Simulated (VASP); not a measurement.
# CaC2 (Immm) in VASP: single point with BLYP

Aim: the single point of CaC2 with BLYP.

Everything below comes from runs of VASP 6.6.1. Logs are shortened: lines on timing, memory, paths and dates and some standing lists are left out, and cuts for length are marked.

## (1) The cell of the first run

Symmetry: Immm, No. 71, orthorhombic system. The conventional cell has a = 3.733 Å, b = 4.844 Å, c = 5.261 Å, α = 90.00°, β = 90.00°, γ = 90.00°. Ca (site symmetry mmm) has 8 C at 2.59 to 2.70 Å within 3.4 Å. C (site symmetry m2m) has 1 C at 1.26 Å within 1.7 Å.

## (2) Single point, BLYP

The input, INCAR:

```
SYSTEM = CaC2
  AGGAC = 1.0
  AGGAX = 1.0
  ALDAC = 0.0
  ALDAX = 1.0
  ALGO = Normal
  EDIFF = 1E-6
  ENCUT = 520
  GGA = B5
  ISIF = 2
  ISMEAR = 0
  LASPH = .TRUE.
  LCHARG = .FALSE.
  LREAL = .FALSE.
  LWAVE = .FALSE.
  NBANDS = 16
  NELM = 100
  PREC = Accurate
  SIGMA = 0.01
```

The input, KPOINTS:

```
k-points
0
G
  10 10 10
  0 0 0
```

The input, POSCAR:

```
CaC2
1.0
   -1.8665502128      2.4222259218      2.6303878161
    1.8665502128     -2.4222259218      2.6303878161
    1.8665502128      2.4222259218     -2.6303878161
Ca C
1 2
Direct
    0.0000000000      0.0000000000      0.0000000000
    0.3703503543      0.5000000000      0.8703503543
    0.6296496457      0.5000000000      0.1296496457
```

Potentials or basis: VASP PAW PBE potentials, release 64 (Ca_sv, C).

Started as:

```
$ cat potpaw_PBE.64/Ca_sv/POTCAR potpaw_PBE.64/C/POTCAR > POTCAR
$ mpirun -np 1 vasp_std > vasp.out
```

OUTCAR:

```text
SYSTEM = CaC2
   EDIFF = 1E-6
   ENCUT = 520
   GGA = B5
   ISIF = 2
   ISMEAR = 0
   LASPH = .TRUE.
   LREAL = .FALSE.
   NELM = 100
   PREC = Accurate

 ion  position               nearest neighbor table
   1  0.000  0.000  0.000-   2 2.59   3 2.59   2 2.59   3 2.59
   2  0.370  0.500  0.870-   3 1.26   1 2.59   1 2.59
   3  0.630  0.500  0.130-   2 1.26   1 2.59   1 2.59

  LATTYP: Found a body centered orthorhombic cell.
 ALAT       =     3.7331004256
 B/A-ratio  =     1.2977019880
 C/A-ratio  =     1.4092242459

  Lattice vectors:

 A1 = (  -1.8665502128,   2.4222259218,   2.6303878161)
 A2 = (   1.8665502128,  -2.4222259218,   2.6303878161)
 A3 = (   1.8665502128,   2.4222259218,  -2.6303878161)

Analysis of symmetry for initial positions (statically):
=====================================================================
 Subroutine PRICEL returns:
 Original cell was already a primitive cell.

 Routine SETGRP: Setting up the symmetry group for a
 body centered orthorhombic supercell.

 Subroutine GETGRP returns: Found  8 space group operations
 (whereof  8 operations were pure point group operations)
 out of a pool of  8 trial point group operations.

The static configuration has the point symmetry D_2h.

Analysis of symmetry for dynamics (positions and initial velocities):
=====================================================================
 Subroutine PRICEL returns:
 Original cell was already a primitive cell.

 Routine SETGRP: Setting up the symmetry group for a
 body centered orthorhombic supercell.

 Subroutine GETGRP returns: Found  8 space group operations
 (whereof  8 operations were pure point group operations)
 out of a pool of  8 trial point group operations.

The dynamic configuration has the point symmetry D_2h.

 Subroutine INISYM returns: Found  8 space group operations
 (whereof  8 operations are pure point group operations),
 and found     1 'primitive' translations

----------------------------------------------------------------------------------------

                                     Primitive cell

  volume of cell :      47.5701

  direct lattice vectors                    reciprocal lattice vectors
    -1.866550213  2.422225922  2.630387816     0.000000000  0.206421703  0.190086039
     1.866550213 -2.422225922  2.630387816     0.267873854  0.000000000  0.190086039
     1.866550213  2.422225922 -2.630387816     0.267873854  0.206421703  0.000000000

  length of vectors
     4.033624695  4.033624695  4.033624695     0.280611157  0.328464768  0.338180900

  position of ions in fractional coordinates (direct lattice)
     0.000000000  0.000000000  0.000000000
     0.370350354  0.500000000  0.870350354
     0.629649646  0.500000000  0.129649646

  ion indices of the primitive-cell ions
   primitive index   ion index
                 1           1
                 2           2
                 3           3

----------------------------------------------------------------------------------------

 KPOINTS: k-points

Automatic generation of k-mesh.
 Grid dimensions read from file:
 generate k-points for:   10   10   10

 Generating k-lattice:

  Cartesian coordinates                     Fractional coordinates (reciprocal lattice)
     0.000000000  0.020642170  0.019008604     0.100000000 -0.000000000  0.000000000
     0.026787385  0.000000000  0.019008604    -0.000000000  0.100000000  0.000000000
     0.026787385  0.020642170  0.000000000     0.000000000 -0.000000000  0.100000000

  Length of vectors
     0.028061116  0.032846477  0.033818090

  Shift w.r.t. Gamma in fractional coordinates (k-lattice)
     0.000000000  0.000000000  0.000000000

 Subroutine IBZKPT returns following result:
 ===========================================

 Found    171 irreducible k-points:

 Following reciprocal coordinates:
            Coordinates               Weight
  0.000000  0.000000  0.000000      1.000000
  0.100000  0.000000  0.000000      4.000000
  0.200000  0.000000  0.000000      4.000000
  0.300000 -0.000000  0.000000      4.000000
  0.400000  0.000000  0.000000      4.000000
  0.500000 -0.000000  0.000000      2.000000
[... 16 lines left out ...]
 -0.400000  0.200000  0.000000      8.000000
 -0.300000  0.200000  0.000000      8.000000
 [... further k-points ...]
   k-points           NKPTS =    171   k-points in BZ     NKDIM =    171   number of bands    NBANDS=     16
   number of dos      NEDOS =    301   number of ions     NIONS =      3
   total plane-waves  NPLWV =  27000
   dimension x,y,z NGX =    30 NGY =   30 NGZ =   30
   dimension x,y,z NGXF=    60 NGYF=   60 NGZF=   60
   ions per type =               1   2
   NGX,Y,Z   is equivalent  to a cutoff of  12.36, 12.36, 12.36 a.u.
   NGXF,Y,Z  is equivalent  to a cutoff of  24.73, 24.73, 24.73 a.u.
 SYSTEM =  CaC2
   PREC   = accura    normal or accurate (medium, high low for compatibility)
   ISTART =      0    job   : 0-new  1-cont  2-samecut
   ICHARG =      2    charge: 1-file 2-atom 10-const
   ISPIN  =      1    spin polarized calculation?
   LNONCOLLINEAR =      F non collinear calculations
   LSORBIT =      F    spin-orbit coupling
   LASPH  =      T    aspherical Exc in radial PAW
   ENCUT  =  520.0 eV  38.22 Ry    6.18 a.u.   7.50  7.50  7.50*2*pi/ulx,y,z
   NELM   =    100;   NELMIN=  2; NELMDL= -5     # of ELM steps
   EDIFF  = 0.1E-05   stopping-criterion for ELM
   LREAL  =      F    real-space projection
   EDIFFG = 0.1E-04   stopping-criterion for IOM
   NSW    =      0    number of steps for IOM
   IBRION =     -1    ionic relax: 0-MD 1-quasi-New 2-CG
   NFREE  =      0    steps in history (QN), initial steepest desc. (CG)
   ISIF   =      2    stress and relaxation
   ISYM   =      2    0-nonsym 1-usesym 2-fastsym
   POTIM  = 0.5000    time-step for ionic-motion
   TEBEG  =    0.0;   TEEND  =   0.0 temperature during run
   PSTRESS=    0.0 pullay stress
   NELECT =      18.0000    total number of electrons
   NUPDOWN=      -1.0000    fix difference up-down
   EMIN   =  10.00;   EMAX   =-10.00  energy-range for DOS
   EFERMI =   0.00;   METHOD = LEGACY
   ISMEAR =     0;   SIGMA  =   0.01  broadening in eV -4-tet -1-fermi 0-gaus
   EFERMI_NEDOS =   21; number of points for ismear=-14 and -15
   IALGO  =     38    algorithm
   IMIX   =      4    mixing-type and parameters
     AMIX     =   0.40;   BMIX     =  1.00
     AMIX_MAG =   1.60;   BMIX_MAG =  1.00
  volume/ion in A,a.u.               =      15.86       107.01
  Fermi-wavevector in a.u.,A,eV,Ry     =   1.184098  2.237621 19.076565  1.402088
  Thomas-Fermi vector in A             =   2.320319
   LORBIT       =      0    0 simple, 1 ext, 2 COOP (PROOUT), +10 PAW based schemes
   GGA     = B5    functional components
   LHFCALC =     F    Hartree Fock is set to
   AEXX    =    0.0000 exact exchange contribution
   IVDW    =     0    specifies the selected vdW correction
   LEPSILON=     F    determine dielectric tensor
   LRPA    =     F    only Hartree local field effects (RPA)
 non-spin polarized calculation
 Gauss-broadening in eV      SIGMA  =   0.01
  energy-cutoff  :      520.00
  volume of cell :       47.57
 maximum number of plane-waves:      1295
 NGX is ok and might be reduce to    30
   NGX = 15   NGY = 15   NGZ = 15

 number of electron      17.9999997 magnetization

 Free energy of the ion-electron system (eV)
  ---------------------------------------------------
  ext. energy  EPLUGINS =         0.00000000
  ---------------------------------------------------
  free energy    TOTEN  =       -19.18686145 eV

  energy without entropy =      -19.18686145  energy(sigma->0) =      -19.18686145

 E-fermi :   1.4189     XC(G=0):  -8.9031

 val. band max:        1.3481420712   @ k =   0.3000  -0.2000   0.2000
 cond. band min:       3.7230878858   @ k =   0.0000   0.0000   0.0000
 fundamental gap:      2.3749458146
 Fermi energy:         1.4188668882

 k-point     1 :       0.0000    0.0000    0.0000
  band No.  band energies     occupation
      1     -37.0472      2.00000
      2     -18.1730      2.00000
      3     -18.1669      2.00000
      4     -18.0463      2.00000
      5     -10.8940      2.00000
      6      -0.8899      2.00000
[... 8 lines left out ...]
     15      10.8090      0.00000
     16      11.5794      0.00000

 k-point     2 :       0.1000    0.0000    0.0000
  band No.  band energies     occupation
      1     -37.0464      2.00000
      2     -18.1850      2.00000
      3     -18.1684      2.00000
      4     -18.0480      2.00000
      5     -10.8554      2.00000
      6      -1.4396      2.00000
[... 8 lines left out ...]
     15      10.6667      0.00000
     16      11.3753      0.00000

 k-point     3 :       0.2000    0.0000    0.0000
  band No.  band energies     occupation
      1     -37.0444      2.00000
      2     -18.2226      2.00000
      3     -18.1658      2.00000
      4     -18.0524      2.00000
      5     -10.7529      2.00000
      6      -2.0028      2.00000
[... 8 lines left out ...]
     15      10.2258      0.00000
     16      11.0093      0.00000

 k-point     4 :       0.3000   -0.0000    0.0000
  band No.  band energies     occupation
      1     -37.0420      2.00000
      2     -18.2688      2.00000
      3     -18.1620      2.00000
      4     -18.0577      2.00000
      5     -10.6228      2.00000
      6      -2.4824      2.00000
[... 8 lines left out ...]
     15       9.5787      0.00000
     16      10.6483      0.00000

 k-point     5 :       0.4000    0.0000    0.0000
  band No.  band energies     occupation
      1     -37.0400      2.00000
      2     -18.3056      2.00000
      3     -18.1590      2.00000
      4     -18.0621      2.00000
      5     -10.5146      2.00000
      6      -2.8082      2.00000
[... 8 lines left out ...]
     15       9.7006      0.00000
     16       9.7205      0.00000

 k-point     6 :       0.5000   -0.0000    0.0000
  band No.  band energies     occupation
      1     -37.0392      2.00000
      2     -18.3195      2.00000
      3     -18.1578      2.00000
      4     -18.0637      2.00000
      5     -10.4724      2.00000
      6      -2.9241      2.00000
[... 8 lines left out ...]
     15       9.1835      0.00000
     16       9.8610      0.00000

 k-point     7 :      -0.0000    0.1000    0.0000
  band No.  band energies     occupation
      1     -37.0455      2.00000
      2     -18.1747      2.00000
      3     -18.1735      2.00000
      4     -18.0627      2.00000
      5     -10.8453      2.00000
      6      -1.0291      2.00000
[... 8 lines left out ...]
     15      10.8996      0.00000
     16      11.3852      0.00000

 k-point     8 :       0.1000    0.1000    0.0000
  band No.  band energies     occupation
      1     -37.0442      2.00000
      2     -18.2017      2.00000
      3     -18.1721      2.00000
      4     -18.0649      2.00000
      5     -10.7720      2.00000
      6      -1.5513      2.00000
[... 8 lines left out ...]
     15      10.6931      0.00000
     16      11.0440      0.00000

 k-point     9 :       0.2000    0.1000    0.0000
  band No.  band energies     occupation
      1     -37.0419      2.00000
      2     -18.2441      2.00000
      3     -18.1686      2.00000
      4     -18.0694      2.00000
      5     -10.6573      2.00000
      6      -2.0983      2.00000
[... 8 lines left out ...]
     15       9.9838      0.00000
     16      10.9048      0.00000
[... 172 lines left out ...]
 k-point    19 :       0.2000    0.2000    0.0000
  band No.  band energies     occupation
      1     -37.0377      2.00000
      2     -18.2588      2.00000
      3     -18.1793      2.00000
      4     -18.1054      2.00000
      5     -10.5381      2.00000
      6      -2.1374      2.00000
[... 8 lines left out ...]
     15       9.7265      0.00000
     16      10.8394      0.00000

 k-point    20 :       0.3000    0.2000    0.0000
  band No.  band energies     occupation
      1     -37.0360      2.00000
      2     -18.2840      2.00000
      3     -18.1772      2.00000
      4     -18.1109      2.00000
      5     -10.4721      2.00000
      6      -2.4332      2.00000
[... 8 lines left out ...]
     15       9.6780      0.00000
     16      10.6233      0.00000

 k-point    21 :       0.4000    0.2000    0.0000
  band No.  band energies     occupation
      1     -37.0354      2.00000
      2     -18.2919      2.00000
      3     -18.1756      2.00000
      4     -18.1138      2.00000
      5     -10.4606      2.00000
      6      -2.5745      2.00000
[... 8 lines left out ...]
     15       9.5397      0.00000
     16      10.3474      0.00000

 k-point    22 :       0.5000    0.2000    0.0000
  band No.  band energies     occupation
      1     -37.0360      2.00000
      2     -18.2802      2.00000
      3     -18.1753      2.00000
      4     -18.1123      2.00000
      5     -10.5084      2.00000
      6      -2.5612      2.00000
[... 8 lines left out ...]
     15       9.5432      0.00000
     16       9.8857      0.00000

 k-point    23 :      -0.4000    0.2000    0.0000
  band No.  band energies     occupation
      1     -37.0376      2.00000
      2     -18.2522      2.00000
      3     -18.1768      2.00000
      4     -18.1075      2.00000
      5     -10.5954      2.00000
      6      -2.4176      2.00000
[... 8 lines left out ...]
     15       9.7374      0.00000
     16      10.0043      0.00000

 k-point    24 :      -0.3000    0.2000    0.0000
  band No.  band energies     occupation
      1     -37.0396      2.00000
      2     -18.2168      2.00000
      3     -18.1794      2.00000
      4     -18.1029      2.00000
      5     -10.6874      2.00000
      6      -2.1775      2.00000
[... 8 lines left out ...]
     15      10.1103      0.00000
     16      10.6377      0.00000

 [... further k-points ...]
[... 5 lines left out ...]
  --------------------------------------------------------------------------------------
  -------------------------------------------------------------------------------------
  Total        1.3592146      0.7611557      1.6460947      0.0000000      0.0000000      0.0000000
  in kB       45.7788114     25.6359824     55.4410325      0.0000000      0.0000000      0.0000000
  external PRESSURE =      42.2852754 kB  Pullay stress =       0.0000000 kB

 VOLUME and BASIS-vectors are now :
 -----------------------------------------------------------------------------
  energy-cutoff  :      520.00
  volume of cell :       47.57
      direct lattice vectors                 reciprocal lattice vectors
    -1.866550213  2.422225922  2.630387816     0.000000000  0.206421703  0.190086039
     1.866550213 -2.422225922  2.630387816     0.267873854  0.000000000  0.190086039
     1.866550213  2.422225922 -2.630387816     0.267873854  0.206421703  0.000000000

 POSITION                                       TOTAL-FORCE (eV/Angst)
 -----------------------------------------------------------------------------------
      0.00000      0.00000      0.00000         0.000000      0.000000      0.000000
      1.86655      1.79414      0.00000         0.000000      0.518604     -0.000000
      0.00000      0.62808      2.63039        -0.000000     -0.518604     -0.000000
 -----------------------------------------------------------------------------------
    total drift:                               -0.000000     -0.000000     -0.000000

  FREE ENERGIE OF THE ION-ELECTRON SYSTEM (eV)
  ---------------------------------------------------
  free  energy   TOTEN  =       -19.1868614474 eV

  energy  without entropy=      -19.1868614474  energy(sigma->0) =      -19.18686145
```

It took 1.8 min on 1 thread of AMD EPYC 7R43 (Zen 3), shared host; peak memory 0.23 GiB.

What came out:

* Free energy: -19.1869 eV
* Pressure: 4.2 GPa
* Largest force: 0.519 eV/Å
* Band gap on the k mesh: 2.38 eV, indirect (least direct gap 2.50 eV)

Forces in eV/Å, atoms in the order of the input:
```
Ca   0.000  0.000  0.000
C    0.000  0.519  0.000
C    0.000 -0.519  0.000
```

Caveat: the PAW data sets were made with another functional, which shifts forces and pressure a little.
